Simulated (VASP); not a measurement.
# A single sheet of In3Te4: what the settings do to the work function, part 2 of 2

Aim: find which settings matter for a slab model of a single sheet of In3Te4, and what they cost.

VASP 6.6.1, plane waves and PAW; the level of theory is named at each step.

So far. Step 18 (Another level, functional optB88-vdW, disp nonlocal): Against the base run its depth below the vacuum changes by +0.21 eV. Step 19 (Another level, functional r2SCAN, disp none): Against the base run its depth below the vacuum changes by +0.09 eV.

## 21. With spin orbit coupling

This step: PBEsol, spin-orbit coupling; plane waves and PAW (Te, In) (VASP 6.6.1).

For heavy elements spin-orbit coupling shifts the highest filled levels.

The input, INCAR:

```
SYSTEM = In3Te4
PREC = Normal
ENCUT = 350
EDIFF = 1E-06
NELM = 120
ISMEAR = 0
SIGMA = 0.05
LREAL = .FALSE.
ALGO = Normal
GGA = PS
LNONCOLLINEAR = .TRUE.
MAGMOM = 0 0 0 0 0 0 0 0 0 0 0 0 0 0 0 0 0 0 0 0 0
NBANDS = 46
GGA_COMPAT = .FALSE.
LASPH = .TRUE.
LSORBIT = .TRUE.
LORBIT = 11
LWAVE = .FALSE.
LCHARG = .FALSE.
KPAR = 4
IDIPOL = 3
LDIPOL = .TRUE.
DIPOL = 0.5 0.5 0.5
LVHAR = .TRUE.
LVACPOTAV = .TRUE.
```

The input, POSCAR:

```
In3Te4
1.0
    4.3405758950      0.0000000000      0.0000000000
   -2.1702879470      3.7590489920      0.0000000000
    0.0000000000      0.0000000000     25.6978597092
Te In
4 3
Direct
    0.6666666670      0.3333333330      0.7081469010
    0.3333333330      0.6666666670      0.5690649370
    0.0000000000      0.0000000000      0.4309350630
    0.6666666670      0.3333333330      0.2918530990
    0.0000000000      0.0000000000      0.6508141500
    0.6666666670      0.3333333330      0.5000000000
    0.3333333330      0.6666666670      0.3491858500
```

The input, KPOINTS:

```
Automatic mesh
0
Gamma
9 9 1
0 0 0
```

PAW data sets: Te and In (PBE family, release 64).

Started as:

```bash
mpirun -np 4 vasp_ncl
```

Elapsed: 1.8 min, on 4 MPI ranks of Intel Xeon Platinum 8259CL at 2.50GHz (Skylake/Cascade Lake), shared host; peak memory 2.3 GiB; 7.1 min of CPU time.

LASPH is switched on together with spin-orbit coupling, so the change from the scalar run holds both.

This step gave:

```
electronic cycles                          : 25
free energy (TOTEN)                        : -25.20 eV
energy at zero smearing                    : -25.19 eV
Fermi energy                               : 0.2254 eV
vacuum levels                              : 5.204, 5.204 eV
work functions of the upper and lower face : 4.979, 4.979 eV
highest filled level below the vacuum      : 4.979 eV
```

Against the base run its depth below the vacuum changes by -0.02 eV.

## 22. All levels side by side

Times are for 4 MPI ranks of Intel Xeon Platinum 8259CL at 2.50GHz (Skylake/Cascade Lake), shared host. Results by setting:

```
no.                       run  electronic cycles  bands  free energy (TOTEN) (eV)  pressure (GPa)  eigenvalues first band     time  memory (GiB)
  1                  base run                 24     23                    -24.70          -1.334                       5     21 s          0.98
  2    series over the cutoff                 23     23                    -24.70          -1.353                       5    9.6 s          0.68
  3    series over the cutoff                 24     23                    -24.70          -1.330                       5     15 s           0.8
  4  series over the smearing                 24     23                    -24.70          -1.335                       5     23 s          0.98
  5  series over the smearing                 23     23                    -24.77          -1.305                       5     27 s          0.97
  6  with spin orbit coupling                 25     46                    -25.20          -1.239                      21  1.8 min           2.3
```

## 23. All runs together

This step: slab, study of settings, base PBEsol; plane waves and PAW (VASP 6.6.1).

No new run; the numbers come from the runs before.

This step gave:

```
highest filled level below the vacuum : 5.000 eV
```

Energies of other functionals are not comparable and are left out. All runs:

```
change from the base run  level below the vacuum (eV)  shift (eV)  energy change (meV/atom)  core seconds
                    base                            5           0                         0            84
              mesh 3 x 3                        5.538       0.538                     103.8          34.4
              mesh 6 x 6                        5.214       0.214                         2            72
            mesh 12 x 12                        5.106       0.106                      -1.3           144
              vacuum 5 A                            -           -                      -1.4            40
              vacuum 8 A                            -           -                      -0.2          48.8
             vacuum 24 A                            5           0                       0.1           116
           cutoff 210 eV                        4.999           0                       0.4          38.4
           cutoff 280 eV                            5           0                         0          61.6
        smearing 0.02 eV                        4.993      -0.007                       0.2            92
         smearing 0.4 eV                        5.094       0.094                      -1.1           108
                     LDA                        5.204       0.204                         -          79.2
                     PBE                        4.943      -0.057                         -            84
                    RPBE                         4.84      -0.159                         -            84
              optB88-vdW                        5.211       0.211                         -           636
                  r2SCAN                        5.086       0.087                         -           280
     spin-orbit coupling                        4.979      -0.021                         -           432
```

## 24. Results

| Quantity | Value |
| --- | --- |
| highest filled level below the vacuum | 5.00 eV |

What this shows: The base run puts the highest filled level 5.00 eV below the vacuum at the upper face. Among the meshes tried the largest shift is 0.54 eV (mesh 3 x 3, at 0.41 times the cost). The vacuum widths shift it by about 0.01 eV or less. The lower cutoffs shift it by about 0.01 eV or less. Among the smearing widths the largest shift is 0.09 eV (smearing 0.4 eV, at 1.3 times the cost). With vacuum 5 A and vacuum 8 A no flat vacuum forms, so no level is given there, and the line on vacuum widths holds for the others alone. The densest mesh still moves the level by 0.11 eV, so the base mesh is converged no better than that. The functionals span 0.37 eV, from RPBE to optB88-vdW. The program warns that it found no field-free region at its default tolerance, also in runs whose level could not be checked against a flat part of the potential; that adds doubt to those levels. The thickness of the slab was not varied, and the small cell can't reconstruct. The run with spin-orbit coupling also switches on LASPH, which the base run lacks. Costs come from a shared host, and the base run also writes a finer density of states, so small ratios mean little. All runs hold the atoms as cut and share one family of PAW data sets, so relaxation and each functional's own lattice are left out. LASPH is on in the runs with optB88-vdW and r2SCAN and off in those with LDA, PBE, PBEsol and RPBE, so these rows differ in more than the functional.

[Lines on the potential files, build, host, timing and source positions are cut from VASP's logs without a mark.]

[Logs are printed without paths, hosts, clocks, repeated set-up lines and the standing remarks that a program may print on its own settings, such as how far it seeks lower states.]

[Hosts, paths, dates, database ids (printed as entryN), source tags and the programs' standing remarks are cut or masked in the printed files.]

[Runs that stopped without an error message from VASP are left out.]

[In band tables of VASP the shares of atoms and orbitals are scaled to a sum of 1 inside the atoms' spheres.]
